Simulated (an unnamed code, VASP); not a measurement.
**Cross-check of SrMg (Pm-3m) between VASP and the unnamed code**

Wanted: the spread between two codes on one cell, functional and k mesh. The cell is taken from a series of runs on this material, whose earlier steps may have relaxed, scaled, displaced or heated it; both programs get it as it stands.

Method: plane waves, with VASP 6.6.1 beside it; r2SCAN, in the unnamed code.

### Step 1. The starting structure

Symmetry: Pm-3m, No. 221, cubic system. The conventional cell has a = 4.190 Å, b = 4.190 Å, c = 4.190 Å, α = 90.00°, β = 90.00°, γ = 90.00°. Nearest to Sr lie 8 Mg at 3.63 Å. Nearest to Mg lie 8 Sr at 3.63 Å. Farther neighbours are not listed.

### Step 2. VASP: relaxation of cell and atoms, r2SCAN

The relaxed volume is the usual yardstick between codes: in a stiff, nearly cubic crystal its relative difference is about their pressure difference at one cell divided by the bulk modulus.

Lines of VASP's logs that name or quote its potential files are left out.

Contents of INCAR:

```
PREC = Accurate
ENCUT = 600
EDIFF = 1E-7
ISMEAR = -1
SIGMA = 0.05
LREAL = F
LASPH = T
NELM = 80
ALGO = Normal
ISIF = 3
LWAVE = F
LCHARG = F
METAGGA = R2SCAN
LMIXTAU = T
IBRION = 2
NSW = 80
EDIFFG = -0.01
```

Contents of POSCAR:

```
SrMg
1.0
    4.1903181000      0.0000000000      0.0000000000
    0.0000000000      4.1903181000      0.0000000000
    0.0000000000      0.0000000000      4.1903181000
Sr Mg
1 1
Direct
    0.5000000000      0.5000000000      0.5000000000
    0.0000000000      0.0000000000      0.0000000000
```

Contents of KPOINTS:

```
regular mesh
0
Gamma
  9 9 9
```

The projector-augmented-wave data sets are Sr_sv and Mg (PBE family, release 64).

On the command line:

```bash
$ mpirun -np 1 vasp_std > vasp.out
```

Numbers of over 12 decimals in the logs are rounded to 6 here.

What it wrote:

```text
[banner, memory and clock lines left out]
POSCAR found type information on POSCAR SrMg
 POSCAR found :  2 types and       2 ions
|                                                                             |
|                                                                             |
|     You enforced a specific xc type in the INCAR file but a different       |
|     [... a line on the potential file left out ...]
|     I HOPE YOU KNOW WHAT YOU ARE DOING!                                     |
|                                                                             |

 LDA part: xc-table for (None), standard interpolation
 POSCAR, INCAR and KPOINTS ok, starting setup
 FFT: planning ... GRIDC
 FFT: planning ... GRID_SOFT
 FFT: planning ... GRID
 WAVECAR not read
 entering main loop
N       E                     dE             d eps       ncg     rms          rms(c)
DAV:   1     0.343629143697E+02    0.34363E+02   -0.61674E+03   700   0.113E+03
DAV:   2    -0.182797245709E+02   -0.52643E+02   -0.51844E+02   762   0.196E+02
DAV:   3    -0.228513622457E+02   -0.45716E+01   -0.45350E+01  1244   0.489E+01
DAV:   4    -0.231083749736E+02   -0.25701E+00   -0.25652E+00   958   0.901E+00
DAV:   5    -0.231149513577E+02   -0.65764E-02   -0.65746E-02  1108   0.127E+00    0.120E+01
DAV:   6    -0.193870356792E+02    0.37279E+01   -0.35942E+00   800   0.960E+00    0.865E+00
DAV:   7    -0.193155577877E+02    0.71478E-01   -0.12747E+00   824   0.985E+00    0.181E+00
DAV:   8    -0.197624933906E+02   -0.44694E+00   -0.14253E+00   824   0.604E+00    0.396E+00
DAV:   9    -0.193791609039E+02    0.38333E+00   -0.91982E-01   782   0.615E+00    0.397E-01
DAV:  10    -0.193515598713E+02    0.27601E-01   -0.92191E-02   764   0.442E+00    0.482E-01
DAV:  11    -0.193532894649E+02   -0.17296E-02   -0.71168E-03   780   0.100E+00    0.431E-01
DAV:  12    -0.193546909692E+02   -0.14015E-02   -0.11105E-02   826   0.126E+00    0.183E-01
DAV:  13    -0.193561412813E+02   -0.14503E-02   -0.88803E-03   752   0.142E+00    0.115E-01
DAV:  14    -0.193557038846E+02    0.43740E-03   -0.10983E-02   700   0.158E+00    0.132E-01
[...]
DAV:  20    -0.193564650832E+02   -0.14766E-05   -0.38254E-06   848   0.255E-02    0.917E-03
DAV:  21    -0.193564719469E+02   -0.68637E-05   -0.97986E-06   728   0.433E-02    0.144E-02
DAV:  22    -0.193564740364E+02   -0.20896E-05   -0.30485E-06   720   0.208E-02    0.123E-02
DAV:  23    -0.193564742106E+02   -0.17411E-06   -0.54095E-07   834   0.962E-03    0.663E-03
DAV:  24    -0.193564740348E+02    0.17576E-06   -0.24144E-07   756   0.676E-03    0.146E-03
DAV:  25    -0.193564741688E+02   -0.13402E-06   -0.45863E-08   394   0.371E-03    0.133E-03
DAV:  26    -0.193564744068E+02   -0.23796E-06   -0.20887E-07   710   0.519E-03    0.698E-04
DAV:  27    -0.193564744029E+02    0.38571E-08   -0.50564E-08   384   0.355E-03
   1 F= -.19356474E+02 E0= -.19349784E+02  d E =-.193565E+02
       N       E                     dE             d eps       ncg     rms          rms(c)
DAV:   1    -0.193568550629E+02   -0.38066E-03   -0.10402E-02   706   0.891E-01    0.117E-01
DAV:   2    -0.193566300173E+02    0.22505E-03   -0.10446E-03   938   0.295E-01    0.705E-02
DAV:   3    -0.193565166151E+02    0.11340E-03   -0.35239E-04   942   0.152E-01    0.281E-02
DAV:   4    -0.193565262447E+02   -0.96295E-05   -0.10785E-04   746   0.126E-01    0.282E-02
DAV:   5    -0.193565333999E+02   -0.71553E-05   -0.31617E-05   938   0.640E-02    0.640E-03
DAV:   6    -0.193565310142E+02    0.23858E-05   -0.16355E-05   924   0.401E-02    0.451E-03
DAV:   7    -0.193565344207E+02   -0.34065E-05   -0.66635E-06   712   0.310E-02    0.198E-03
DAV:   8    -0.193565344262E+02   -0.55195E-08   -0.20779E-06   712   0.161E-02    0.207E-03
DAV:   9    -0.193565331098E+02    0.13164E-05   -0.80344E-07   714   0.111E-02    0.116E-03
DAV:  10    -0.193565332016E+02   -0.91826E-07   -0.13868E-07   380   0.490E-03
   2 F= -.19356533E+02 E0= -.19349821E+02  d E =-.587987E-04
[... lines that VASP prints between these steps are left out, but for these:]
 reached required accuracy - stopping structural energy minimisation
```

OUTCAR, selected parts (step 2):

```text
 ion  position               nearest neighbor table
   1  0.500  0.500  0.500-   2 3.63   2 3.63   2 3.63   2 3.63   2 3.63   2 3.63   2 3.63   2 3.63

   2  0.000  0.000  0.000-   1 3.63   1 3.63   1 3.63   1 3.63   1 3.63   1 3.63   1 3.63   1 3.63

----------------------------------------------------------------------------------------

  volume of cell :      73.5768

  direct lattice vectors                    reciprocal lattice vectors
     4.190318100  0.000000000  0.000000000     0.238645367  0.000000000  0.000000000
     0.000000000  4.190318100  0.000000000     0.000000000  0.238645367  0.000000000
     0.000000000  0.000000000  4.190318100     0.000000000  0.000000000  0.238645367

 Following reciprocal coordinates:
            Coordinates               Weight
  0.000000  0.000000  0.000000      1.000000
  0.111111  0.000000  0.000000      6.000000
  0.222222  0.000000  0.000000      6.000000
  0.333333  0.000000  0.000000      6.000000
  0.444444  0.000000  0.000000      6.000000
  0.111111  0.111111  0.000000     12.000000
  0.222222  0.111111  0.000000     24.000000
  0.333333  0.111111  0.000000     24.000000
  0.444444  0.111111  0.000000     24.000000
  0.222222  0.222222  0.000000     12.000000
  0.333333  0.222222  0.000000     24.000000
  0.444444  0.222222  0.000000     24.000000
  0.333333  0.333333  0.000000     12.000000
  0.444444  0.333333  0.000000     24.000000
  0.444444  0.444444  0.000000     12.000000
  0.111111  0.111111  0.111111      8.000000
  0.222222  0.111111  0.111111     24.000000
  0.333333  0.111111  0.111111     24.000000
  0.444444  0.111111  0.111111     24.000000
  0.222222  0.222222  0.111111     24.000000
  0.333333  0.222222  0.111111     48.000000
  0.444444  0.222222  0.111111     48.000000
  0.333333  0.333333  0.111111     24.000000
  0.444444  0.333333  0.111111     48.000000
 [... further k-points ...]
   k-points           NKPTS =     35   k-points in BZ     NKDIM =     35   number of bands    NBANDS=     10
[...]
8       4.8347      0.00000
      9       5.2682      0.00000
     10       6.0658      0.00000

 k-point     7 :       0.2222    0.1111    0.0000
  band No.  band energies     occupation
      1     -35.5444      2.00000
      2     -16.9383      2.00000
      3     -16.8924      2.00000
      4     -16.8746      2.00000
      5      -2.5303      2.00000
      6       2.0212      0.05334
      7       3.0174      0.00000
      8       4.5285      0.00000
      9       4.9276      0.00000
     10       6.2373      0.00000

 k-point     8 :       0.3333    0.1111    0.0000
  band No.  band energies     occupation
      1     -35.5422      2.00000
      2     -16.9851      2.00000
      3     -16.8877      2.00000
      4     -16.8702      2.00000
      5      -1.9323      2.00000
      6       0.9858      2.00000
      7       3.3331      0.00000
      8       4.3153      0.00000
      9       4.5860      0.00000
     10       6.5749      0.00000

 k-point     9 :       0.4444    0.1111    0.0000
  band No.  band energies     occupation
      1     -35.5407      2.00000
      2     -17.0153      2.00000
      3     -16.8846      2.00000
      4     -16.8674      2.00000
      5      -1.1859      2.00000
      6      -0.0237      2.00000
      7       3.6879      0.00000
      8       4.0295      0.00000
      9       4.3893      0.00000
     10       6.6795      0.00000

 [... further k-points ...]

------------------------ aborting loop because EDIFF is reached ----------------------------------------

  FORCE on cell =-STRESS in cart. coord.  units (eV):
  Direction    XX          YY          ZZ          XY          YZ          ZX
  --------------------------------------------------------------------------------------
  augment     3.63450     3.63450     3.63450     0.00000     0.00000     0.00000
  -------------------------------------------------------------------------------------
  Total        0.0112418      0.0112418      0.0112418      0.0000000      0.0000000      0.0000000
  in kB        0.2441618      0.2441618      0.2441618      0.0000000      0.0000000      0.0000000
  external PRESSURE =       0.2441618 kB  Pullay stress =       0.0000000 kB

 VOLUME and BASIS-vectors are now :
 -----------------------------------------------------------------------------
  energy-cutoff  :      600.00
  volume of cell :       73.77
      direct lattice vectors                 reciprocal lattice vectors
     4.193950770  0.000000000 -0.000000000     0.238438660 -0.000000000 -0.000000000
     0.000000000  4.193950770 -0.000000000    -0.000000000  0.238438660 -0.000000000
     0.000000000  0.000000000  4.193950770     0.000000000  0.000000000  0.238438660

 POSITION                                       TOTAL-FORCE (eV/Angst)
 -----------------------------------------------------------------------------------
      2.09698      2.09698      2.09698         0.000000      0.000000      0.000000
      0.00000      0.00000      0.00000        -0.000000     -0.000000      0.000000
 -----------------------------------------------------------------------------------
    total drift:                                0.000000      0.000000      0.000000

  FREE ENERGIE OF THE ION-ELECTRON SYSTEM (eV)
  ---------------------------------------------------
  free  energy   TOTEN  =       -19.3565332016 eV

  energy  without entropy=      -19.3431082726  energy(sigma->0) =      -19.34982074

 reached required accuracy - stopping structural energy minimisation

[... 15 further parts left out ...]
```

CONTCAR:

```
SrMg
   1.00000000000000
     4.1939507704147072    0.0000000000000000   -0.0000000000000000
     0.0000000000000000    4.1939507704147072   -0.0000000000000000
     0.0000000000000000    0.0000000000000000    4.1939507704147072
  Sr              Mg
     1     1
Direct
     0.5000000000000000    0.5000000000000000    0.5000000000000000
     0.0000000000000000    0.0000000000000000    0.0000000000000000
```

### Step 3. The unnamed code: relaxation of cell and atoms, r2SCAN

The unnamed code runs on its PAW soft_1 files.

The same cell, functional, mesh and smearing now go to the unnamed code.

Contents of input.yaml:

```yaml
crystal:
  lattice:
    - [4.1903181, 0.0, 0.0]
    - [0.0, 4.1903181, 0.0]
    - [0.0, 0.0, 4.1903181]
  atoms:
    - { symbol: Sr, position: [0.5, 0.5, 0.5] }
    - { symbol: Mg, position: [0.0, 0.0, 0.0] }
basis:
  ecutwfc: 500
  xc_grid: 2
hamiltonian:
  xc: r2scan
  pseudopotentials: { kind: paw, paw: { folder: soft_1 } }
kpoints:
  mp_grid: { grid: [9, 9, 9] }
scf:
  occupations: { method: fermi_dirac, width: 0.05 }
  max_iter: 150
output:
  forces: true
  stress: true
relax:
  f_tol: 0.01
  max_steps: 60
  cell: {}
checkpoint:
  write: "../r2scan.run"
  compress: false
  write_wavefunctions: false
  write_every: 100000
```

On the command line:

```bash
$ dft run input.yaml --threads 4 --pin off --max-ram 6594MiB --backend cpu --events-out ev --progress --plain --runs-dir out
```

What it wrote:

```text
Engine: dft, aarch64-unknown-linux-gnu
Pseudopotentials: kind: paw
Pseudopotential: Sr, paw, valence charge 10, recommended cutoff 500 eV (meta_gga), soft_1/Sr.paw
Pseudopotential: Mg, paw, valence charge 10, recommended cutoff 500 eV (meta_gga), soft_1/Mg.paw
Functional definition: r2SCAN
  parameter k0 = 0.174
  parameter k1 = 0.065
  parameter a1 = 4.9479
  exchange = r2scan_x(k0 = k0, k1 = k1, a1 = a1)
  correlation = r2scan_c
Crystal: 2 atoms, lattice volume = 73.577 Å³
Basis set: ecut = 500 eV, 1863 PW (Γ), exchange–correlation on 64×64×64 points (8 copies of the dense FFT grid, shifted against one another)
Bands: 14, of which v1, the nominal top of the filled ones, is band 10 counted from 1 (9 counted from 0)
Symmetry: 48 space group operations
Space group: Pm-3m (ITA 221), of the structure as read, at distance tolerance 4.2e-5 Å
k-points: 35 of 729
Non-local potential: Sr, projectors of the file, l = 0: 3, l = 1: 2, l = 2: 2
Non-local potential: Mg, projectors of the file, l = 0: 3, l = 1: 2, l = 2: 1
PAW form: soft (Blöchl's): semilocal exchange-correlation on the pseudo side does not see the compensation charge
PAW frozen core: Sr, regenerated for the run's functional (the file was generated under x = pbe(κ = 0.804, μ = 0.219515), c = pbe(β = 0.066725))
PAW frozen core: Mg, regenerated for the run's functional (the file was generated under x = pbe(κ = 0.804, μ = 0.219515), c = pbe(β = 0.066725))
PAW one-centre angular grid: Sr, 302 points (default); XC on 160 Gauss nodes
PAW one-centre angular grid: Mg, 302 points (default); XC on 224 Gauss nodes
Initial density: superposition of atomic densities (chi_scale 0.1, normalization cell, long waves kept (reshape's long-wave potential 0.00 eV rms))
Initial wavefunctions: pseudopotential atomic-orbital guess
Functional: x = r2scan, c = r2scan; τ floored in thin density (d = 2e-4 eV/Å³)
iter 1 solved again at ethr=1.27e-3 eV; its pass at ethr=3.10e-3 eV (dr2=2.54e-1 eV) is discarded
SCF iter   1: F=—  HF=-5481.623687 eV  |F-HF|=—  |Δ(HF+E_count)|=         —  Δρ=1.37e-2  dr2=2.55e-1  dr2_τ=1.08e-2  ethr=1.27e-3  ⟨swp⟩=1.0  Hψ=4246  notcnv=0
preconditioner: auto → Kerker (q_TF=auto, 2.196 Å⁻¹)  [metal: Δε(μ)=0.037 eV  Ē_g=4.022 eV  σ=0.050 eV  W_gap=0.18  n_scr=18 (ndim 8)  ℏωp=8.7 eV  f_vac=0.000  D(μ)=1.87/eV (n_scr^D=18)]
SCF iter   2: F=—  HF=-5481.664799 eV  |F-HF|=—  |Δ(HF+E_count)|=   4.11e-2  Δρ=9.52e-3  dr2=1.27e-1  dr2_τ=4.56e-4  ethr=1.27e-3  ⟨swp⟩=2.1  Hψ=696  notcnv=0
SCF iter   3: F=—  HF=-5481.647718 eV  |F-HF|=—  |Δ(HF+E_count)|=   1.71e-2  Δρ=1.96e-3  dr2=5.48e-3  dr2_τ=5.99e-5  ethr=6.33e-4  ⟨swp⟩=3.0  Hψ=773  notcnv=0
SCF iter   4: F=—  HF=-5481.648165 eV  |F-HF|=—  |Δ(HF+E_count)|=   4.47e-4  Δρ=5.22e-4  dr2=1.68e-4  dr2_τ=1.78e-5  ethr=2.74e-5  ⟨swp⟩=2.1  Hψ=936  notcnv=0
SCF iter   5: F=—  HF=-5481.648239 eV  |F-HF|=—  |Δ(HF+E_count)|=   7.37e-5  Δρ=1.53e-4  dr2=1.98e-5  dr2_τ=1.59e-6  ethr=8.38e-7  ⟨swp⟩=2.0  Hψ=838  notcnv=0
SCF iter   6: F=—  HF=-5481.648242 eV  |F-HF|=—  |Δ(HF+E_count)|=   2.86e-6  Δρ=5.97e-5  dr2=5.88e-6  dr2_τ=3.51e-7  ethr=9.91e-8  ⟨swp⟩=2.0  Hψ=650  notcnv=0
SCF iter   7: F=—  HF=-5481.648243 eV  |F-HF|=—  |Δ(HF+E_count)|=   7.10e-7  Δρ=2.20e-5  dr2=8.94e-7  dr2_τ=3.11e-9  ethr=2.94e-8  ⟨swp⟩=1.9  Hψ=550  notcnv=0
SCF iter   8: F=-5481.648243 eV  HF=-5481.648243 eV  |F-HF|=3.60e-8  |Δ(HF+E_count)|=   2.27e-7  Δρ=4.48e-6  dr2=9.43e-9  dr2_τ=1.25e-9  ethr=5.00e-10  ⟨swp⟩=4.1  Hψ=2173  notcnv=0
SCF 1 converged in 8 iterations: F = -5481.648243 eV  dr2 = 9.43e-9
  greatest PAW one-centre occupation: 1.000 electrons in one spin orbital (limit 2), on the Mg atom at site 1 (counted from 0), in its partial waves of l = 0
relax step   1: F+E_penalty+E_count = -5481.64824285 eV  Δ(F+E_penalty+E_count) = +0.000e0 eV  max|allowed force component| = 1.832e-30 eV/Å  Δτ_max = 0.0000 Å  P = +0.114 GPa  Ω = 73.577 Å³  (8 SCF iters, dr2 threshold 1.00e-7 eV, accepted)
[...]
relax step   2: F+E_penalty+E_count = -5481.64833895 eV  Δ(F+E_penalty+E_count) = -9.610e-5 eV  max|allowed force component| = 1.208e-30 eV/Å  Δτ_max = 0.0000 Å  P = +0.052 GPa  Ω = 73.795 Å³  energy of the carried Pulay correction = -1.739e-5 eV  (4 SCF iters, dr2 threshold 3.27e-8 eV, accepted)
[...]
relax step   3: F+E_penalty+E_count = -5481.64835482 eV  Δ(F+E_penalty+E_count) = -1.588e-5 eV  max|allowed force component| = 5.177e-31 eV/Å  Δτ_max = 0.0000 Å  P = +0.001 GPa  Ω = 73.981 Å³  energy of the carried Pulay correction = -3.208e-5 eV  (4 SCF iters, dr2 threshold 6.86e-9 eV, accepted)
[...]
relax step   4: F+E_penalty+E_count = -5481.64838788 eV  Δ(F+E_penalty+E_count) = -3.306e-5 eV  max|allowed force component| = 3.903e-31 eV/Å  Δτ_max = 0.0000 Å  P = +0.000 GPa  Ω = 73.981 Å³  stress off target by 4.39e-4 GPa  SCF on the basis re-selected at this cell (its energy is not comparable with the rows above)  (6 SCF iters)
basis re-selected at this cell: Δ(F+E_penalty+E_count) = -3.306e-5 eV, ΔP = -0.000 GPa vs the last step (what re-selecting the basis moved, of the pressure what is left beyond the Pulay correction that the steps carried, after the strain that the cell walked since its last selection, with what the two solves' SCF thresholds leave and, on support functions, any second-order correction that the steps lacked; it is no m [...]
SCF converged after 6 iterations
Free energy (F): -5481.648388 eV
Harris-Foulkes:  -5481.648388 eV  (|F-HF|=1.82e-12)
Internal energy: -5481.634880 eV  (E = F + TS)
E sigma→0 (E₀):  -5481.641634 eV
Entropy (-TS):   -0.013508 eV (-6.754 meV/atom)
Fermi energy:    5.355707 eV
--- Per-component energies (eV) ---
  E_band       = -509.271539
  E_kinetic    = 298.948200
  E_local      = -2571.621111  (includes V_loc(G=0)·N_el)
  E_nonlocal   = 429.048332
  E_hartree    = 814.457175
  E_xc         = -186.334385
  E_vxc        = -201.208275  (∫ρ·V_xc dr)
  E_paw        = -3017.651301  (= ΣΔE_a)
  E_vpaw       = -104.287862  (= ΣTr[D̂ρ^β])
  E_aug_tail   = -0.000031  (compensation charges beyond the density's cutoff)
  E_vtau       = 10.934889  (kinetic-family band-sum trace: ∫τ·v_τ [+ j·A + Jᵃ·Aᵃ] dr)
  E_ewald      = -1248.309516
  E_core_change = -0.172244  (= ΣΔE_core)
  E_smearing   = -0.013508  (= −TS)
  E_closure    = 0.000000  (closes the sum)
  Σ components = -5481.648388   (vs F -5481.648388, Δ=0.00e0)
--- Forces (eV/Å), atoms counted from 1 ---
  atom   1  Sr    -0.00000000     0.00000000     0.00000000
  atom   2  Mg    -0.00000000     0.00000000    -0.00000000
  max |Σ_I F_I| component: 9.29e-31 eV/Å
--- Stress (GPa, compression-positive) ---
        0.000439      -0.000000      -0.000000
       -0.000000       0.000439       0.000000
       -0.000000       0.000000       0.000439
  P = ⅓ Tr σ = 0.0004 GPa (0.004 kbar)
--- Relaxed structure (3 steps of the walk, 3 accepted, 1 SCFs on fresh bases) ---
  F+E_penalty+E_count = -5481.64838788 eV   max|allowed force component| = 3.903e-31 eV/Å   (the final SCF, on the basis selected at the relaxed cell)
  cell:  # Å, volume = 73.9807 Å³
    - [4.197971, 0, 0]
    - [0, 4.197971, 0]
    - [0, 0, 4.197971]
  atoms:
    - { symbol: Sr, position: [0.5, 0.5, 0.5] }
    - { symbol: Mg, position: [0, 0, 0] }
```

Run time: 4.2 s. Hardware: 4 threads of Arm Neoverse V2, shared host; peak memory 0.36 GiB.

### Step 4. Differences

Known differences besides the potentials themselves: VASP keeps PBE cores, the unnamed code makes them for the functional; the data sets hold 20 valence electrons in the unnamed code (on its PAW soft_1 files) and 12 in VASP; the cutoff is 500 eV in the unnamed code and 600 eV in VASP; the unnamed code adds a Pulay correction to the stress that steers its cell, VASP none. Total energies have different zeros and are not compared.

The two programs side by side:

```tsv
quantity	unnamed code	VASP	difference
volume (Å³)	73.98	73.77	+0.29 %
edge a after relaxation, in the typed setting (Å)	4.198	4.194	+0.10 %
```

### Step 5. Results

```json
{
 "difference in volume (relaxation of cell and atoms, r2SCAN)": "0.29 %"
}
```

In words: The difference in volume is 0.29 % (relaxation of cell and atoms, r2SCAN), within the 1.2 % picked in this series as the mark of a large difference, as far as the stopping tolerances let one tell. The data sets hold unlike numbers of valence electrons (20 in the unnamed code and 12 in VASP), so part of the differences may come from the potentials. How closely two codes agree says nothing of how well the functional describes the real material.

[Lines on the potential files, build, host, timing and source positions are cut from VASP's logs without a mark.]

[Logs are printed without paths, hosts, clocks, repeated set-up lines and the standing remarks that a program may print on its own settings, such as how far it seeks lower states.]

[Hosts, paths, dates, database ids (printed as entryN), source tags and the programs' standing remarks are cut or masked in the printed files.]

[VASP runs that did not converge can be left out without a line of their own.]
